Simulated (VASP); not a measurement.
# Fe3Si (P4/mmm) in VASP: single point with PBEsol

Aim: the single point of Fe3Si with PBEsol.

Everything below comes from runs of VASP 6.6.1. Logs are shortened: lines on timing, memory, paths and dates and some standing lists are left out, and cuts for length are marked.

**1. The cell of the first run**

Symmetry: P4/mmm, No. 123, tetragonal system. Conventional cell: a = 2.836 Å, b = 2.836 Å, c = 5.507 Å, α = 90.00°, β = 90.00°, γ = 90.00°. Fe (site symmetry 4mm) has 4 Si at 2.41 Å and 10 Fe at 2.46 to 2.84 Å within 3.2 Å. Fe (site symmetry 4/mmm) has 12 Fe at 2.46 to 2.84 Å and 2 Si at 2.75 Å within 3.2 Å. Si (site symmetry 4/mmm) has 10 Fe at 2.41 to 2.75 Å and 4 Si at 2.84 Å within 3.2 Å.

**2. Single point, PBEsol, collinear spin, ferromagnetic start**

Contents of INCAR:

```
PREC = Accurate
ENCUT = 520
EDIFF = 1E-7
ISMEAR = -1
SIGMA = 0.1
LREAL = F
LASPH = T
NELM = 150
ALGO = Normal
ISIF = 2
LWAVE = F
LCHARG = F
ISPIN = 2
MAGMOM = 1.2 2.6 1.2 0
LORBIT = 11
LMAXMIX = 4
GGA = PS
NBANDS = 26
```

Contents of KPOINTS:

```
Automatic mesh
0
Gamma
  14 14 8
```

Contents of POSCAR:

```
Fe3Si
1.0
    2.8356380000      0.0000000000      0.0000000000
    0.0000000000      2.8356380000      0.0000000000
    0.0000000000      0.0000000000      5.5070410000
Fe Si
3 1
Direct
    0.5000000000      0.5000000000      0.7577650000
    0.0000000000      0.0000000000      0.5000000000
    0.5000000000      0.5000000000      0.2422350000
    0.0000000000      0.0000000000      0.0000000000
```

Potentials or basis: VASP PAW PBE potentials, release 64 (Fe, Si).

Run with:

```sh
$ cat potpaw_PBE.64/Fe/POTCAR potpaw_PBE.64/Si/POTCAR > POTCAR
$ mpirun -np 1 vasp_std > vasp.out
```

OUTCAR:

```text
PREC = Accurate
   ENCUT = 520
   EDIFF = 1E-7
   ISMEAR = -1
   LREAL = F
   LASPH = T
   NELM = 150
   ISIF = 2
   ISPIN = 2
   LORBIT = 11
   GGA = PS

 ion  position               nearest neighbor table
   1  0.500  0.500  0.758-   4 2.41   4 2.41   4 2.41   4 2.41   2 2.46   2 2.46   2 2.46   2 2.46
                             3 2.67   3 2.84
   2  0.000  0.000  0.500-   1 2.46   3 2.46   1 2.46   3 2.46   1 2.46   3 2.46   1 2.46   3 2.46
                             4 2.75   4 2.75
   3  0.500  0.500  0.242-   4 2.41   4 2.41   4 2.41   4 2.41   2 2.46   2 2.46   2 2.46   2 2.46
                             1 2.67   1 2.84
   4  0.000  0.000  0.000-   1 2.41   3 2.41   1 2.41   3 2.41   1 2.41   3 2.41   1 2.41   3 2.41
                             2 2.75   2 2.75

  LATTYP: Found a simple tetragonal cell.
 ALAT       =     2.8356380000
 C/A-ratio  =     1.9420818172

  Lattice vectors:

 A1 = (   2.8356380000,   0.0000000000,   0.0000000000)
 A2 = (   0.0000000000,   2.8356380000,   0.0000000000)
 A3 = (   0.0000000000,   0.0000000000,   5.5070410000)

Analysis of symmetry for initial positions (statically):
=====================================================================
 Subroutine PRICEL returns:
 Original cell was already a primitive cell.

 Routine SETGRP: Setting up the symmetry group for a
 simple tetragonal supercell.

 Subroutine GETGRP returns: Found 16 space group operations
 (whereof 16 operations were pure point group operations)
 out of a pool of 16 trial point group operations.

The static configuration has the point symmetry D_4h.

Analysis of symmetry for dynamics (positions and initial velocities):
=====================================================================
 Subroutine PRICEL returns:
 Original cell was already a primitive cell.

 Routine SETGRP: Setting up the symmetry group for a
 simple tetragonal supercell.

 Subroutine GETGRP returns: Found 16 space group operations
 (whereof 16 operations were pure point group operations)
 out of a pool of 16 trial point group operations.

The dynamic configuration has the point symmetry D_4h.

Analysis of structural, dynamic, and magnetic symmetry:
=====================================================================
 Subroutine PRICEL returns:
 Original cell was already a primitive cell.

 Routine SETGRP: Setting up the symmetry group for a
[... 128 lines left out ...]
   IMIX   =      4    mixing-type and parameters
     AMIX     =   0.40;   BMIX     =  1.00
     AMIX_MAG =   1.60;   BMIX_MAG =  1.00
  volume/ion in A,a.u.               =      11.07        74.71
  Fermi-wavevector in a.u.,A,eV,Ry     =   1.405144  2.655337 26.863752  1.974430
  Thomas-Fermi vector in A             =   2.527635
   LORBIT       =     11    0 simple, 1 ext, 2 COOP (PROOUT), +10 PAW based schemes
   GGA     = PS    functional components
   LHFCALC =     F    Hartree Fock is set to
   AEXX    =    0.0000 exact exchange contribution
   IVDW    =     0    specifies the selected vdW correction
   LEPSILON=     F    determine dielectric tensor
   LRPA    =     F    only Hartree local field effects (RPA)
 spin polarized calculation
  energy-cutoff  :      520.00
  volume of cell :       44.28
 maximum number of plane-waves:      1221
 NGX is ok and might be reduce to    24
   NGX = 11   NGY = 11   NGZ = 21

 number of electron      28.0000011 magnetization       4.8777743

 Free energy of the ion-electron system (eV)
  ---------------------------------------------------
  ext. energy  EPLUGINS =         0.00000000
  ---------------------------------------------------
  free energy    TOTEN  =       -33.69414500 eV

  energy without entropy =      -33.56989681  energy(sigma->0) =      -33.63202090

 E-fermi :   7.8704     XC(G=0): -13.1523

 val. band max:        7.8698385390   @ k =   0.4286   0.1429   0.2500
 cond. band min:       7.8708808975   @ k =   0.4286   0.0000   0.0000
 fundamental gap:      0.0010423585
 Fermi energy:         7.8704245568

 spin component 1

 k-point     1 :       0.0000    0.0000    0.0000
  band No.  band energies     occupation
      1      -4.2655      1.00000
      2       1.3714      1.00000
      3       2.0859      1.00000
      4       3.2791      1.00000
      5       3.7069      1.00000
      6       5.2199      1.00000
[... 685 lines left out ...]
     25      18.9175      0.00000
     26      20.4830      0.00000

 [... further k-points ...]

 spin component 2

 k-point     1 :       0.0000    0.0000    0.0000
  band No.  band energies     occupation
      1      -4.2540      1.00000
      2       1.5644      1.00000
      3       2.4991      1.00000
      4       4.7606      1.00000
      5       4.9025      1.00000
      6       6.4393      1.00000
[... 685 lines left out ...]
     25      19.5584      0.00000
     26      20.9110      0.00000

 [... further k-points ...]
[... 5 lines left out ...]
  --------------------------------------------------------------------------------------
  -------------------------------------------------------------------------------------
  Total       -2.3129827     -2.3129827     -2.6628929      0.0000000     -0.0000000      0.0000000
  in kB      -83.6879787    -83.6879787    -96.3483746      0.0000000     -0.0000000      0.0000000
  external PRESSURE =     -87.9081107 kB  Pullay stress =       0.0000000 kB

 VOLUME and BASIS-vectors are now :
 -----------------------------------------------------------------------------
  energy-cutoff  :      520.00
  volume of cell :       44.28
      direct lattice vectors                 reciprocal lattice vectors
     2.835638000  0.000000000  0.000000000     0.352654323  0.000000000  0.000000000
     0.000000000  2.835638000  0.000000000     0.000000000  0.352654323  0.000000000
     0.000000000  0.000000000  5.507041000     0.000000000  0.000000000  0.181585719

 POSITION                                       TOTAL-FORCE (eV/Angst)
 -----------------------------------------------------------------------------------
      1.41782      1.41782      4.17304        -0.000000      0.000000     -0.125769
      0.00000      0.00000      2.75352         0.000000     -0.000000      0.000000
      1.41782      1.41782      1.33400         0.000000      0.000000      0.125769
      0.00000      0.00000      0.00000         0.000000     -0.000000      0.000000
 -----------------------------------------------------------------------------------
    total drift:                                0.000000     -0.000000     -0.000000

  FREE ENERGIE OF THE ION-ELECTRON SYSTEM (eV)
  ---------------------------------------------------
  free  energy   TOTEN  =       -33.6941449982 eV

  energy  without entropy=      -33.5698968082  energy(sigma->0) =      -33.63202090

 total charge

# of ion       s       p       d       tot
------------------------------------------
    1        0.455   0.575   6.461   7.492
    2        0.488   0.557   6.194   7.238
    3        0.455   0.575   6.461   7.492
    4        0.714   0.894   0.000   1.608
--------------------------------------------------
tot          2.113   2.601  19.115  23.829

 magnetization (x)

# of ion       s       p       d       tot
------------------------------------------
    1       -0.014  -0.025   1.211   1.172
    2        0.005  -0.032   2.622   2.596
    3       -0.014  -0.025   1.211   1.172
    4       -0.010  -0.036   0.000  -0.046
--------------------------------------------------
tot         -0.033  -0.118   5.045   4.894
```

OSZICAR:

```text
N       E                     dE             d eps       ncg     rms          rms(c)
DAV:   1     0.177598523081E+03    0.17760E+03   -0.11460E+04 18800   0.127E+03
DAV:   2    -0.287014320962E+02   -0.20630E+03   -0.19041E+03 18722   0.280E+02
DAV:   3    -0.384182427193E+02   -0.97168E+01   -0.89978E+01 21430   0.801E+01
[... 10 lines left out ...]
DAV:  14    -0.336938813900E+02   -0.19411E-03   -0.26270E-04 27074   0.193E-01    0.202E-01
DAV:  15    -0.336940869352E+02   -0.20555E-03   -0.21945E-04 27722   0.346E-01    0.117E-01
DAV:  16    -0.336941428616E+02   -0.55926E-04   -0.82446E-05 27828   0.119E-01    0.515E-02
DAV:  17    -0.336941448158E+02   -0.19542E-05   -0.12712E-05 29470   0.730E-02    0.269E-02
DAV:  18    -0.336941450774E+02   -0.26153E-06   -0.42275E-06 25630   0.230E-02    0.105E-02
DAV:  19    -0.336941449982E+02    0.79158E-07   -0.57448E-07 22524   0.761E-03
   1 F= -.33694145E+02 E0= -.33632021E+02  d E =-.124248E+00  mag=     4.8781
```

stdout:

```text
POSCAR found type information on POSCAR FeSi
 POSCAR found :  2 types and       4 ions
 scaLAPACK will be used
 -----------------------------------------------------------------------------
|                                                                             |
|                                                                             |
|     You enforced a specific xc type in the INCAR file but a different       |
|     I HOPE YOU KNOW WHAT YOU ARE DOING!                                     |
|                                                                             |
 -----------------------------------------------------------------------------

 LDA part: xc-table for (Slater+PW92), standard interpolation
 POSCAR, INCAR and KPOINTS ok, starting setup
 FFT: planning ... GRIDC
 FFT: planning ... GRID_SOFT
 FFT: planning ... GRID
 WAVECAR not read
 entering main loop
```

Wall time 3.4 min (1 thread of Intel Xeon 6975P-C (Granite Rapids), shared host); peak memory 0.4 GiB.

Results:

- Free energy: -33.6941 eV
- Pressure: -8.8 GPa
- Largest force: 0.126 eV/Å
- Net moment: 4.88 μB per cell
- Site moments: Fe +1.17, +2.60 (each value once); Si -0.05 μB
- Valence electrons inside the program's atomic spheres: Fe 7.49, 7.24 (each value once); Si 1.61

Forces on the atoms (eV/Å):
```
Fe   0.000  0.000 -0.126
Fe   0.000  0.000  0.000
Fe   0.000  0.000  0.126
Si   0.000  0.000  0.000
```

Levels at points of the mesh, in eV from the Fermi level:
Spin up:
```tsv
k point	band 13	band 14	band 15	band 16	band 17	band 18	band 19	band 20	band 21	band 22
(0.00, 0.00, 0.00)	-1.08	-0.67	-0.29	-0.29	-0.23	0.62	5.06	5.06	7.56	7.87
(0.50, 0.00, 0.00)	-1.21	-0.98	-0.58	-0.52	-0.19	-0.14	0.56	4.56	4.74	8.43
(0.50, 0.50, 0.00)	-0.89	-0.89	-0.33	-0.27	-0.04	1.45	2.46	5.16	5.23	5.23
(0.00, 0.00, 0.50)	-1.06	-1.06	-0.80	-0.76	-0.13	2.66	2.93	5.95	5.95	7.87
(0.50, 0.00, 0.50)	-1.41	-1.31	-0.70	-0.41	-0.04	0.07	0.59	6.64	6.95	7.84
(0.50, 0.50, 0.50)	-0.36	-0.31	-0.29	1.37	1.37	1.59	2.04	2.04	2.54	5.41
```
Spin down:
| k point | band 10 | band 11 | band 12 | band 13 | band 14 | band 15 |
| --- | --- | --- | --- | --- | --- | --- |
| (0.00, 0.00, 0.00) | -0.54 | -0.43 | 0.19 | 0.38 | 1.20 | 1.20 |
| (0.50, 0.00, 0.00) | -1.08 | -0.34 | -0.07 | 0.53 | 0.65 | 1.20 |
| (0.50, 0.50, 0.00) | -0.56 | 0.20 | 0.20 | 1.23 | 1.24 | 1.29 |
| (0.00, 0.00, 0.50) | -0.02 | -0.02 | 0.24 | 0.32 | 0.32 | 0.55 |
| (0.50, 0.00, 0.50) | -0.67 | -0.65 | -0.30 | 0.35 | 0.64 | 1.35 |
| (0.50, 0.50, 0.50) | -1.50 | 1.20 | 1.25 | 1.27 | 1.45 | 1.65 |

Caveat: the cell stands under tension; the PAW data sets were made with another functional, which shifts forces and pressure a little.
